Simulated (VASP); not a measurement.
# Ga11FeN12 (a cell with a defect) in VASP: electric field gradients with PBEsol+U

Aim: the electric field gradients of Ga11FeN12 (a cell with a defect) with PBEsol+U.

Program: VASP 6.6.1. These are calculated values, not measurements. Logs are shortened: lines on timing, memory, paths and dates and some standing lists are left out, and cuts for length are marked.

**1. The cell of the first run**

The cell holds a defect, 24 atoms: a = 5.508 Å, b = 5.508 Å, c = 10.332 Å, α = 90.00°, β = 90.00°, γ = 60.00°.

**2. Electric field gradients, PBEsol+U, collinear spin, ferromagnetic start**

Input file INCAR:

```
SYSTEM = Ga11FeN12
PREC = Accurate
ENCUT = 520
EDIFF = 1E-8
ISMEAR = -1
SIGMA = 0.01
LREAL = Auto
LASPH = .True.
NELM = 150
ALGO = Normal
ISIF = 2
LWAVE = .False.
LCHARG = .False.
ISPIN = 2
MAGMOM = 3.63 0 0 0 0 0 0 0 0 0 0 0 0.12 0 0 0 0 0 0.13 0 0.13 0 0.13 0
LORBIT = 11
LMAXMIX = 4
LDAU = .True.
LDAUTYPE = 2
LDAUL = 2 -1 -1
LDAUU = 4 0 0
LDAUJ = 0 0 0
LDAUPRINT = 1
GGA = PS
LEFG = .True.
NBANDS = 128
KPAR = 4
```

Input file KPOINTS:

```
regular mesh
0
Gamma
  3 3 2
  0 0 0
```

Input file POSCAR:

```
Ga11FeN12
1.0
    4.7699994900      2.7539604900      0.0000000000
    0.0000000000      5.5079209800      0.0000000000
    0.0000000000      0.0000000000     10.3320000000
Fe Ga N
1 11 12
Direct
    0.3333333333      0.0000000000      0.2492087718
    0.3333333333      0.0000000000      0.7493086489
    0.6666666667      0.3333333333      0.2497352535
    0.6666666667      0.3333333333      0.7493508803
    0.0000000000      0.6666666667      0.2497352535
    0.0000000000      0.6666666667      0.7493508803
   -0.0006389219      0.3339722552     -0.0008344078
   -0.0005396028      0.3338729361      0.4998061884
    0.3333333333      0.6660277448     -0.0008344078
    0.3333333333      0.6661270639      0.4998061884
    0.6673055886      0.0000000000     -0.0008344078
    0.6672062695      0.0000000000      0.4998061884
    0.3333333333      0.0000000000      0.4397044724
    0.3333333333      0.0000000000      0.9381111586
    0.6666666667      0.3333333333      0.4382492995
    0.6666666667      0.3333333333      0.9376323044
    0.0000000000      0.6666666667      0.4382492995
    0.0000000000      0.6666666667      0.9376323044
   -0.0042309409      0.3375642742      0.1873727671
   -0.0003729457      0.3337062790      0.6882326100
    0.3333333333      0.6624357258      0.1873727671
    0.3333333333      0.6662937210      0.6882326100
    0.6708976075      0.0000000000      0.1873727671
    0.6670396124      0.0000000000      0.6882326100
```

Potentials or basis: VASP PAW PBE potentials, release 64 (Fe, Ga_d, N).

Launch:

```bash
$ cat potpaw_PBE.64/Fe/POTCAR potpaw_PBE.64/Ga_d/POTCAR potpaw_PBE.64/N/POTCAR > POTCAR
$ mpirun -np 4 vasp_std > vasp.out
```

OUTCAR:

```text
SYSTEM = Ga11FeN12
   PREC = Accurate
   ENCUT = 520
   EDIFF = 1E-8
   ISMEAR = -1
   LREAL = Auto
   LASPH = .True.
   NELM = 150
   ISIF = 2
   ISPIN = 2
   LORBIT = 11
   GGA = PS

 ion  position               nearest neighbor table
   1  0.333  0.000  0.249-  19 1.97  23 1.97  21 1.97  13 1.97
   2  0.333  0.000  0.749-  20 1.94  22 1.94  24 1.94  14 1.95
   3  0.667  0.333  0.250-  19 1.93  23 1.93  21 1.93  15 1.95
   4  0.667  0.333  0.749-  20 1.94  24 1.94  22 1.94  16 1.95
   5  0.000  0.667  0.250-  21 1.93  23 1.93  19 1.93  17 1.95
   6  0.000  0.667  0.749-  22 1.94  24 1.94  20 1.94  18 1.95
[... 16 lines left out ...]
  23  0.671  0.000  0.187-   5 1.93   3 1.93  11 1.94   1 1.97
  24  0.667  0.000  0.688-   6 1.94   4 1.94   2 1.94  12 1.95

  LATTYP: Found a hexagonal cell.
 ALAT       =     5.5079209800
 C/A-ratio  =     1.8758439051

  Lattice vectors:

 A1 = (   0.0000000000,  -5.5079209800,   0.0000000000)
 A2 = (   4.7699994900,   2.7539604900,   0.0000000000)
 A3 = (   0.0000000000,   0.0000000000,  10.3320000000)

Analysis of symmetry for initial positions (statically):
=====================================================================
 Subroutine PRICEL returns:
 Original cell was already a primitive cell.

 Routine SETGRP: Setting up the symmetry group for a
 hexagonal supercell.

 Subroutine GETGRP returns: Found  6 space group operations
 (whereof  2 operations were pure point group operations)
 out of a pool of 24 trial point group operations.

The static configuration has the point symmetry C_1h.
 The point group associated with its full space group is C_3v.

Analysis of symmetry for dynamics (positions and initial velocities):
=====================================================================
 Subroutine PRICEL returns:
 Original cell was already a primitive cell.

 Routine SETGRP: Setting up the symmetry group for a
 hexagonal supercell.

 Subroutine GETGRP returns: Found  6 space group operations
 (whereof  2 operations were pure point group operations)
 out of a pool of 24 trial point group operations.

The dynamic configuration has the point symmetry C_1h.
[... 1694 lines left out ...]
     0.000000000  5.507920980  0.000000000    -0.104821814  0.181556708  0.000000000
     0.000000000  0.000000000 10.332000000     0.000000000  0.000000000  0.096786682

 POSITION                                       TOTAL-FORCE (eV/Angst)
 -----------------------------------------------------------------------------------
      1.59000      0.91799      2.57483         0.000000     -0.000000     -0.024100
      1.59000      0.91799      7.74186         0.000000     -0.000000      0.010854
      3.18000      3.67195      2.58026         0.000000     -0.000000      0.019072
      3.18000      3.67195      7.74229         0.000000     -0.000000      0.020792
      0.00000      3.67195      2.58026         0.000000      0.000000      0.019072
      0.00000      3.67195      7.74229         0.000000      0.000000      0.020792
[... 16 lines left out ...]
      3.20018      1.84763      1.93594        -0.114538     -0.066128      0.031740
      3.18178      1.83700      7.11082        -0.013688     -0.007903      0.002792
 -----------------------------------------------------------------------------------
    total drift:                               -0.000009      0.000007      0.039042

  FREE ENERGIE OF THE ION-ELECTRON SYSTEM (eV)
  ---------------------------------------------------
  free  energy   TOTEN  =      -158.9959038512 eV

  energy  without entropy=     -158.9959038512  energy(sigma->0) =     -158.99590385

 Electric field gradients (V/A^2)
---------------------------------------------------------------------
 ion       V_xx      V_yy      V_zz      V_xy      V_xz      V_yz
---------------------------------------------------------------------
   1      -2.921    -2.925     5.846    -0.003    -0.000     0.000
   2      -2.400    -2.405     4.805    -0.005    -0.000     0.000
   3      -1.494    -1.499     2.993    -0.005    -0.000     0.000
   4      -2.000    -2.005     4.006    -0.005    -0.000     0.000
   5      -1.494    -1.499     2.993    -0.005    -0.000     0.000
   6      -2.000    -2.005     4.006    -0.005    -0.000     0.000
[... 16 lines left out ...]
  23      -7.886     2.175     5.712    -8.713     6.494     3.749
  24      -0.263    -0.323     0.586     0.052    -0.184    -0.107
---------------------------------------------------------------------

 Electric field gradients after diagonalization (V/A^2)
 (convention: |V_zz| > |V_xx| > |V_yy|)
----------------------------------------------------------------------
 ion       V_xx      V_yy      V_zz     asymmetry (V_yy - V_xx)/ V_zz
----------------------------------------------------------------------
   1      -2.926    -2.920     5.846       0.001
   2      -2.408    -2.397     4.805       0.002
   3      -1.502    -1.491     2.993       0.004
   4      -2.008    -1.997     4.006       0.003
   5      -1.502    -1.491     2.993       0.004
   6      -2.008    -1.997     4.006       0.003
[... 16 lines left out ...]
  23       8.355     7.205   -15.560       0.074
  24      -0.353    -0.285     0.638       0.106
----------------------------------------------------------------------

           NMR quadrupolar parameters

 Cq : quadrupolar parameter    Cq=e*Q*V_zz/h
 eta: asymmetry parameters     (V_yy - V_xx)/ V_zz
 Q  : nuclear electric quadrupole moment in mb (millibarn)
----------------------------------------------------------------------
 ion       Cq(MHz)       eta       Q (mb)
----------------------------------------------------------------------
   1       0.014       0.001       1.000
   2       0.012       0.002       1.000
   3       0.007       0.004       1.000
   4       0.010       0.003       1.000
   5       0.007       0.004       1.000
   6       0.010       0.003       1.000
[... 16 lines left out ...]
  23      -0.038       0.074       1.000
  24       0.002       0.106       1.000
----------------------------------------------------------------------

 total charge

# of ion       s       p       d       tot
------------------------------------------
    1        0.472   0.618   5.929   7.019
    2        0.790   0.912  10.186  11.888
    3        0.791   0.919  10.192  11.902
    4        0.791   0.918  10.189  11.898
    5        0.791   0.919  10.192  11.902
    6        0.791   0.918  10.189  11.898
[... 16 lines left out ...]
   23        1.223   2.508   0.000   3.731
   24        1.217   2.517   0.000   3.734
--------------------------------------------------
tot         23.795  40.851 118.003 182.649

 magnetization (x)

# of ion       s       p       d       tot
------------------------------------------
    1        0.021   0.108   3.939   4.068
    2       -0.000  -0.000   0.000  -0.001
    3        0.007   0.016   0.014   0.037
    4        0.000   0.002   0.001   0.003
    5        0.007   0.016   0.014   0.037
    6        0.000   0.002   0.001   0.003
[... 16 lines left out ...]
   23        0.009   0.111   0.000   0.119
   24        0.001   0.007   0.000   0.008
--------------------------------------------------
tot          0.085   0.646   3.991   4.723
```

OSZICAR:

```text
N       E                     dE             d eps       ncg     rms          rms(c)
DAV:   1     0.334692271475E+04    0.33469E+04   -0.81391E+04  3376   0.302E+03
DAV:   2     0.751451306836E+03   -0.25955E+04   -0.24212E+04  3072   0.912E+02
[... 17 lines left out ...]
DAV:  20    -0.158995903294E+03    0.14526E-05   -0.15149E-05  3808   0.613E-02    0.775E-03
DAV:  21    -0.158995903856E+03   -0.56164E-06   -0.50982E-06  4584   0.146E-02    0.441E-03
DAV:  22    -0.158995903883E+03   -0.26932E-07   -0.10055E-06  4096   0.719E-03    0.486E-03
DAV:  23    -0.158995903798E+03    0.85111E-07   -0.21599E-07  4328   0.525E-03    0.429E-03
DAV:  24    -0.158995903851E+03   -0.53718E-07   -0.21667E-07  3936   0.432E-03    0.144E-03
DAV:  25    -0.158995903851E+03    0.11642E-09   -0.96490E-08  3552   0.198E-03
   1 F= -.15899590E+03 E0= -.15899590E+03  d E =-.306644E-12  mag=     5.0000
```

Run time: 8.9 min. Hardware: 4 MPI ranks of AMD EPYC 7R13 (Zen 3), shared host; peak memory 0.66 GiB.

What came out:

```yaml
Free_energy: -158.9959 eV
Pressure: 1.3 GPa
Largest_force: 0.144 eV/Å
Band_gap_on_the_k_mesh: 1.70 eV
Net_moment: 5.00 μB per cell
Site_moments: Fe +4.07; Ga -0.00, +0.04, +0.00, +0.01 (each value once); N +0.10, +0.00, +0.01, +0.12 (each value once) μB
Largest_electric_field_gradient_by_atom: Fe +5.8; Ga +4.8, +3.0, +4.0, +6.8, +4.7 (each value once); N -15.7, +0.1, +0.4, +0.6, -15.6 (each value once) V/Å²
Valence_electrons_inside_the_program's_atomic_spheres: Fe 7.02; Ga 11.89, 11.90 (each value once); N 3.73
```

Forces in eV/Å, atoms in the order of the input:
```
Fe   0.000  0.000 -0.024
Ga   0.000  0.000  0.011
Ga   0.000  0.000  0.019
Ga   0.000  0.000  0.021
Ga   0.000  0.000  0.019
Ga   0.000  0.000  0.021
Ga   0.008 -0.005  0.018
Ga   0.006 -0.004 -0.016
Ga   0.000  0.010  0.018
Ga   0.000  0.007 -0.016
Ga  -0.008 -0.005  0.018
Ga  -0.006 -0.004 -0.016
N    0.000  0.000 -0.144
N    0.000  0.000 -0.015
N    0.000  0.000 -0.004
N    0.000  0.000 -0.005
N    0.000  0.000 -0.004
N    0.000  0.000 -0.005
N    0.115 -0.066  0.032
N    0.014 -0.008  0.003
N    0.000  0.132  0.032
N    0.000  0.016  0.003
N   -0.115 -0.066  0.032
N   -0.014 -0.008  0.003
```

Levels at points of the mesh, in eV from the valence-band top:
Spin up:
| k point | band 105 | band 106 | band 107 | band 108 | band 109 | band 110 | band 111 | band 112 |
| --- | --- | --- | --- | --- | --- | --- | --- | --- |
| (0.00, 0.00, 0.00) | -0.63 | -0.13 | 0.00 | 0.00 | 1.70 | 3.90 | 3.91 | 4.37 |
| (0.00, 0.00, 0.50) | -0.50 | -0.50 | -0.04 | -0.04 | 2.81 | 2.94 | 4.00 | 4.42 |
Spin down:
```csv
k point,band 100,band 101,band 102,band 103,band 104,band 105,band 106,band 107
"(0.00, 0.00, 0.00)",-0.87,-0.62,-0.49,-0.49,1.78,1.88,1.88,2.14
"(0.00, 0.00, 0.50)",-0.85,-0.85,-0.49,-0.49,1.80,1.91,1.91,2.43
```

Electric field gradients, principal values (V/Å²):
```tsv
atom	least	middle	greatest (by size)
1 Fe	-2.920	-2.926	5.846
2 Ga	-2.397	-2.408	4.805
3 Ga	-1.491	-1.502	2.993
4 Ga	-1.997	-2.008	4.006
5 Ga	-1.491	-1.502	2.993
6 Ga	-1.997	-2.008	4.006
7 Ga	-3.259	-3.559	6.819
8 Ga	-1.549	-3.163	4.712
9 Ga	-3.251	-3.567	6.819
10 Ga	-1.555	-3.155	4.709
11 Ga	-3.251	-3.567	6.819
12 Ga	-1.555	-3.155	4.709
13 N	7.857	7.857	-15.715
14 N	-0.071	-0.072	0.143
15 N	-0.203	-0.204	0.407
16 N	-0.284	-0.285	0.568
17 N	-0.203	-0.204	0.407
18 N	-0.284	-0.285	0.568
19 N	7.206	8.356	-15.562
20 N	-0.286	-0.353	0.639
21 N	7.205	8.355	-15.560
22 N	-0.285	-0.353	0.638
23 N	7.205	8.355	-15.560
24 N	-0.285	-0.353	0.638
```

Eigenvalues of the final occupation matrices:
```
    site  spin  trace               eigenvalues
site 1 d     1   4.95  0.97 0.97 1.00 1.00 1.00
site 1 d     2   1.01  0.08 0.08 0.28 0.28 0.28
```

Caveat: the k points lie up to 0.44 Å⁻¹ apart; without QUAD_EFG the Cq values of the log hold for a quadrupole moment of 1 mb, not for the nuclei; the PAW data sets were made with another functional, which shifts forces and pressure a little. The state reached can hang on the start; a lower one may exist.
